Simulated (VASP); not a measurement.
# ThPb3 (Pm-3m) in VASP: a series of runs, part 2 of 3

VASP 6.6.1. The steps go on from the part before.

### 3 Relaxation of cell and atoms, PBEsol

This run uses another cell than the first one, of 28.61 Å³/atom.

The input, INCAR:

```
SYSTEM = ThPb3
PREC = Accurate ; ENCUT = 600
EDIFF = 1E-6 ; ISMEAR = -1
SIGMA = 0.05 ; LREAL = .FALSE.
LASPH = .TRUE. ; NELM = 100
ALGO = Normal ; ISIF = 3
LWAVE = .FALSE. ; LCHARG = .FALSE.
GGA = PS ; IBRION = 2
NSW = 100 ; EDIFFG = -0.005
```

The input, KPOINTS:

```
Automatic mesh
0
G
  7 7 7
  0 0 0
```

The input, POSCAR:

```
ThPb3
1.0
    4.8550000000      0.0000000000      0.0000000000
    0.0000000000      4.8550000000      0.0000000000
    0.0000000000      0.0000000000      4.8550000000
Th Pb
1 3
Direct
    0.0000000000      0.0000000000      0.0000000000
    0.0000000000      0.5000000000      0.5000000000
    0.5000000000      0.0000000000      0.5000000000
    0.5000000000      0.5000000000      0.0000000000
```

Potentials or basis: VASP PAW PBE potentials, release 64 (Th, Pb_d).

Command:

```bash
> cat potpaw_PBE.64/Th/POTCAR potpaw_PBE.64/Pb_d/POTCAR > POTCAR
> mpirun -np 1 vasp_std > vasp.out
```

OUTCAR:

```text
SYSTEM = ThPb3
   PREC = Accurate
   ENCUT = 600
   EDIFF = 1E-6
   ISMEAR = -1
   LREAL = .FALSE.
   LASPH = .TRUE.
   NELM = 100
   ISIF = 3
   GGA = PS
   IBRION = 2
   NSW = 100
   EDIFFG = -0.005

 ion  position               nearest neighbor table
   1  0.000  0.000  0.000-   2 3.43   3 3.43   4 3.43   2 3.43   3 3.43   2 3.43   4 3.43   2 3.43
                             3 3.43   4 3.43   3 3.43   4 3.43
   2  0.000  0.500  0.500-   1 3.43   3 3.43   4 3.43   1 3.43   4 3.43   1 3.43   3 3.43   1 3.43
                             3 3.43   4 3.43   4 3.43   3 3.43
   3  0.500  0.000  0.500-   1 3.43   2 3.43   4 3.43   1 3.43   4 3.43   2 3.43   4 3.43   4 3.43
                             1 3.43   2 3.43   1 3.43   2 3.43
   4  0.500  0.500  0.000-   1 3.43   2 3.43   3 3.43   2 3.43   3 3.43   1 3.43   3 3.43   3 3.43
                             1 3.43   2 3.43   2 3.43   1 3.43

  LATTYP: Found a simple cubic cell.
 ALAT       =     4.8550000000

  Lattice vectors:

 A1 = (   4.8550000000,   0.0000000000,   0.0000000000)
 A2 = (   0.0000000000,   4.8550000000,   0.0000000000)
 A3 = (   0.0000000000,   0.0000000000,   4.8550000000)

Analysis of symmetry for initial positions (statically):
=====================================================================
 Subroutine PRICEL returns:
 Original cell was already a primitive cell.

 Routine SETGRP: Setting up the symmetry group for a
 simple cubic supercell.

 Subroutine GETGRP returns: Found 48 space group operations
 (whereof 48 operations were pure point group operations)
 out of a pool of 48 trial point group operations.

The static configuration has the point symmetry O_h .

Analysis of symmetry for dynamics (positions and initial velocities):
=====================================================================
 Subroutine PRICEL returns:
 Original cell was already a primitive cell.

 Routine SETGRP: Setting up the symmetry group for a
 simple cubic supercell.

 Subroutine GETGRP returns: Found 48 space group operations
 (whereof 48 operations were pure point group operations)
 out of a pool of 48 trial point group operations.

The dynamic configuration has the point symmetry O_h .

 Subroutine INISYM returns: Found 48 space group operations
 (whereof 48 operations are pure point group operations),
 and found     1 'primitive' translations

----------------------------------------------------------------------------------------

                                     Primitive cell

  volume of cell :     114.4373

  direct lattice vectors                    reciprocal lattice vectors
     4.855000000  0.000000000  0.000000000     0.205973223  0.000000000  0.000000000
     0.000000000  4.855000000  0.000000000     0.000000000  0.205973223  0.000000000
     0.000000000  0.000000000  4.855000000     0.000000000  0.000000000  0.205973223

  length of vectors
     4.855000000  4.855000000  4.855000000     0.205973223  0.205973223  0.205973223

  position of ions in fractional coordinates (direct lattice)
     0.000000000  0.000000000  0.000000000
     0.000000000  0.500000000  0.500000000
     0.500000000  0.000000000  0.500000000
     0.500000000  0.500000000  0.000000000

  ion indices of the primitive-cell ions
   primitive index   ion index
                 1           1
                 2           2
                 3           3
                 4           4

----------------------------------------------------------------------------------------

 KPOINTS: Automatic mesh

Automatic generation of k-mesh.
 Grid dimensions read from file:
 generate k-points for:    7    7    7

 Generating k-lattice:

  Cartesian coordinates                     Fractional coordinates (reciprocal lattice)
     0.029424746  0.000000000  0.000000000     0.142857143  0.000000000  0.000000000
     0.000000000  0.029424746  0.000000000     0.000000000  0.142857143  0.000000000
     0.000000000  0.000000000  0.029424746     0.000000000  0.000000000  0.142857143

  Length of vectors
     0.029424746  0.029424746  0.029424746

  Shift w.r.t. Gamma in fractional coordinates (k-lattice)
     0.000000000  0.000000000  0.000000000

 Subroutine IBZKPT returns following result:
 ===========================================

 Found     20 irreducible k-points:

 Following reciprocal coordinates:
            Coordinates               Weight
  0.000000  0.000000  0.000000      1.000000
  0.142857  0.000000  0.000000      6.000000
  0.285714  0.000000  0.000000      6.000000
  0.428571  0.000000  0.000000      6.000000
  0.142857  0.142857  0.000000     12.000000
  0.285714  0.142857  0.000000     24.000000
[... 12 lines left out ...]
  0.428571  0.428571  0.285714     24.000000
  0.428571  0.428571  0.428571      8.000000
   k-points           NKPTS =     20   k-points in BZ     NKDIM =     20   number of bands    NBANDS=     32
   number of dos      NEDOS =    301   number of ions     NIONS =      4
   total plane-waves  NPLWV =  64000
   dimension x,y,z NGX =    40 NGY =   40 NGZ =   40
   dimension x,y,z NGXF=    80 NGYF=   80 NGZF=   80
   ions per type =               1   3
   NGX,Y,Z   is equivalent  to a cutoff of  13.70, 13.70, 13.70 a.u.
   NGXF,Y,Z  is equivalent  to a cutoff of  27.39, 27.39, 27.39 a.u.
 SYSTEM =  ThPb3
   PREC   = accura    normal or accurate (medium, high low for compatibility)
   ISTART =      0    job   : 0-new  1-cont  2-samecut
   ICHARG =      2    charge: 1-file 2-atom 10-const
   ISPIN  =      1    spin polarized calculation?
   LNONCOLLINEAR =      F non collinear calculations
   LSORBIT =      F    spin-orbit coupling
   LASPH  =      T    aspherical Exc in radial PAW
   ENCUT  =  600.0 eV  44.10 Ry    6.64 a.u.   9.70  9.70  9.70*2*pi/ulx,y,z
   NELM   =    100;   NELMIN=  2; NELMDL= -5     # of ELM steps
   EDIFF  = 0.1E-05   stopping-criterion for ELM
   LREAL  =      F    real-space projection
   EDIFFG = -.5E-02   stopping-criterion for IOM
   NSW    =    100    number of steps for IOM
   IBRION =      2    ionic relax: 0-MD 1-quasi-New 2-CG
   NFREE  =      1    steps in history (QN), initial steepest desc. (CG)
   ISIF   =      3    stress and relaxation
   ISYM   =      2    0-nonsym 1-usesym 2-fastsym
   POTIM  = 0.5000    time-step for ionic-motion
   TEBEG  =    0.0;   TEEND  =   0.0 temperature during run
   PSTRESS=    0.0 pullay stress
   NELECT =      54.0000    total number of electrons
   NUPDOWN=      -1.0000    fix difference up-down
   EMIN   =  10.00;   EMAX   =-10.00  energy-range for DOS
   EFERMI =   0.00;   METHOD = LEGACY
   ISMEAR =    -1;   SIGMA  =   0.05  broadening in eV -4-tet -1-fermi 0-gaus
   EFERMI_NEDOS =   21; number of points for ismear=-14 and -15
   IALGO  =     38    algorithm
   IMIX   =      4    mixing-type and parameters
     AMIX     =   0.40;   BMIX     =  1.00
     AMIX_MAG =   1.60;   BMIX_MAG =  1.00
  volume/ion in A,a.u.               =      28.61       193.07
  Fermi-wavevector in a.u.,A,eV,Ry     =   1.274530  2.408513 22.101680  1.624428
  Thomas-Fermi vector in A             =   2.407293
   LORBIT       =      0    0 simple, 1 ext, 2 COOP (PROOUT), +10 PAW based schemes
   GGA     = PS    functional components
   LHFCALC =     F    Hartree Fock is set to
   AEXX    =    0.0000 exact exchange contribution
   IVDW    =     0    specifies the selected vdW correction
   LEPSILON=     F    determine dielectric tensor
   LRPA    =     F    only Hartree local field effects (RPA)
 conjugate gradient relaxation of ions
 non-spin polarized calculation
  energy-cutoff  :      600.00
  volume of cell :      114.44
 maximum number of plane-waves:      3887
 NGX is ok and might be reduce to    40
   NGX = 19   NGY = 19   NGZ = 19

--------------------------------------- Ionic step        1  -------------------------------------------

 number of electron      54.0000001 magnetization

 Free energy of the ion-electron system (eV)
  ---------------------------------------------------
  ext. energy  EPLUGINS =         0.00000000
  ---------------------------------------------------
  free energy    TOTEN  =       -21.20725248 eV

  energy without entropy =      -21.18075274  energy(sigma->0) =      -21.19400261

------------------------ aborting loop because EDIFF is reached ----------------------------------------

  FORCE on cell =-STRESS in cart. coord.  units (eV):
  Direction    XX          YY          ZZ          XY          YZ          ZX
  --------------------------------------------------------------------------------------
  -------------------------------------------------------------------------------------
  Total       -0.6110250     -0.6110250     -0.6110250     -0.0000000     -0.0000000     -0.0000000
  in kB       -8.5546417     -8.5546417     -8.5546417     -0.0000000     -0.0000000     -0.0000000
  external PRESSURE =      -8.5546417 kB  Pullay stress =       0.0000000 kB
[... 61 lines left out ...]
  energy  without entropy=      -21.1834598636  energy(sigma->0) =      -21.19635334

--------------------------------------- Ionic step        3  -------------------------------------------

 number of electron      54.0000012 magnetization

 Free energy of the ion-electron system (eV)
  ---------------------------------------------------
  ext. energy  EPLUGINS =         0.00000000
  ---------------------------------------------------
  free energy    TOTEN  =       -21.21125984 eV

  energy without entropy =      -21.18518777  energy(sigma->0) =      -21.19822381

 E-fermi :   8.4347     XC(G=0): -10.9447

 val. band max:        8.4226750846   @ k =   0.4286   0.1429   0.1429
 cond. band min:       8.5031730895   @ k =   0.4286   0.2857   0.1429
 fundamental gap:      0.0804980050
 Fermi energy:         8.4346621358

 k-point     1 :       0.0000    0.0000    0.0000
  band No.  band energies     occupation
      1     -31.8109      2.00000
      2      -9.7480      2.00000
      3      -9.7480      2.00000
      4      -9.7480      2.00000
      5      -8.7021      2.00000
      6      -8.7021      2.00000
[... 720 lines left out ...]
  FREE ENERGIE OF THE ION-ELECTRON SYSTEM (eV)
  ---------------------------------------------------
  free  energy   TOTEN  =       -21.2112598358 eV

  energy  without entropy=      -21.1851877745  energy(sigma->0) =      -21.19822381

 reached required accuracy - stopping structural energy minimisation
```

OSZICAR:

```text
N       E                     dE             d eps       ncg     rms          rms(c)
DAV:   1     0.699064178953E+03    0.69906E+03   -0.28555E+04  1280   0.223E+03
DAV:   2     0.761324462597E+02   -0.62293E+03   -0.61651E+03  1280   0.542E+02
DAV:   3    -0.174576440969E+02   -0.93590E+02   -0.93082E+02  1784   0.228E+02
[... 29 lines left out ...]
DAV:   4    -0.212112172846E+02    0.22014E-04   -0.19352E-03  2256   0.325E-01    0.113E-01
DAV:   5    -0.212112429871E+02   -0.25702E-04   -0.10989E-04  2104   0.569E-02    0.465E-02
DAV:   6    -0.212112587329E+02   -0.15746E-04   -0.11945E-04  2264   0.658E-02    0.755E-03
DAV:   7    -0.212112595157E+02   -0.78289E-06   -0.11440E-05  1696   0.180E-02    0.152E-02
DAV:   8    -0.212112598358E+02   -0.32008E-06   -0.34144E-07  1072   0.568E-03
   3 F= -.21211260E+02 E0= -.21198224E+02  d E =-.400735E-02
```

Run time: 1.8 min. Hardware: 1 thread of Intel Xeon 6975P-C (Granite Rapids), shared host; peak memory 0.3 GiB.

Results:

```
Free energy                           : -21.2113 eV
Relaxed volume                        : 28.24 Å³/atom
Relaxed cell                          : a = 4.834 Å, b = 4.834 Å, c = 4.834 Å, α = 90.00°, β = 90.00°, γ = 90.00°
Space group after relaxing (to 0.1 Å) : Pm-3m (No. 221)
Energy gained by relaxing             : 1.0 meV/atom
Ionic steps                           : 3
Pressure after relaxing               : 0.0 GPa
Band gap on the k mesh                : zero (bands 27 and 28 overlap by 1.66 eV)
```

Step by step:
| step | energy change (eV) | largest force (eV/Å) | pressure (GPa) | volume (Å³) |
| --- | --- | --- | --- | --- |
| 1 | 0.0000 | 0.0000 | -0.86 | 114.44 |
| 2 | -0.0020 | 0.0000 | 0.62 | 111.93 |
| 3 | -0.0040 | 0.0000 | 0.01 | 112.96 |

Final structure:
```cif
data_structure
_symmetry_space_group_name_H-M 'P 1'
_symmetry_Int_Tables_number 1
_cell_length_a 4.8340
_cell_length_b 4.8340
_cell_length_c 4.8340
_cell_angle_alpha 90.000
_cell_angle_beta 90.000
_cell_angle_gamma 90.000
_cell_volume 112.96
loop_
_atom_site_label
_atom_site_type_symbol
_atom_site_fract_x
_atom_site_fract_y
_atom_site_fract_z
_atom_site_occupancy
Th1 Th 0.00000 0.00000 0.00000 1
Pb1 Pb 0.00000 0.50000 0.50000 1
Pb2 Pb 0.50000 0.00000 0.50000 1
Pb3 Pb 0.50000 0.50000 0.00000 1
```

Caveat: the PAW data sets were made with another functional, which shifts forces and pressure a little; spin-orbit coupling is left out, which moves the levels of the heavy elements.

### 4 Single point, PBEsol

The input, INCAR:

```
SYSTEM = ThPb3
ALGO = Normal
EDIFF = 1E-6
ENCUT = 520
GGA = PS
ISIF = 2
ISMEAR = -1
LASPH = .True.
LCHARG = .False.
LREAL = .False.
LWAVE = .False.
NBANDS = 35
NELM = 100
PREC = Accurate
SIGMA = 0.05
```

The input, KPOINTS:

```
k-points
0
Gamma
  7 7 7
  0 0 0
```

The input, POSCAR:

```
ThPb3
1.0
    4.8338745442      0.0000000000      0.0000000000
    0.0000000000      4.8338745442      0.0000000000
    0.0000000000      0.0000000000      4.8338745442
Th Pb
1 3
Direct
    0.0000000000      0.0000000000      0.0000000000
    0.0000000000      0.5000000000      0.5000000000
    0.5000000000      0.0000000000      0.5000000000
    0.5000000000      0.5000000000      0.0000000000
```

Command:

```bash
> cat potpaw_PBE.64/Th/POTCAR potpaw_PBE.64/Pb_d/POTCAR > POTCAR
> mpirun -np 1 vasp_std > vasp.out
```

It took 35 s on 1 thread of Intel Xeon 6975P-C (Granite Rapids), shared host; peak memory 0.25 GiB.

Results (log left out):

```
Free energy            : -21.2108 eV
Pressure               : -0.1 GPa
Band gap on the k mesh : zero (bands 27 and 28 overlap by 1.66 eV)
```

Levels at points of the mesh, in eV from the Fermi level:
```tsv
k point	band 23	band 24	band 25	band 26	band 27	band 28	band 29	band 30	band 31	band 32
(0.00, 0.00, 0.00)	-2.71	-2.71	-2.71	0.15	0.15	0.15	1.19	1.19	1.27	1.27
```

Caveat: the PAW data sets were made with another functional, which shifts forces and pressure a little; spin-orbit coupling is left out, which moves the levels of the heavy elements.

[end of part 2 of 3]
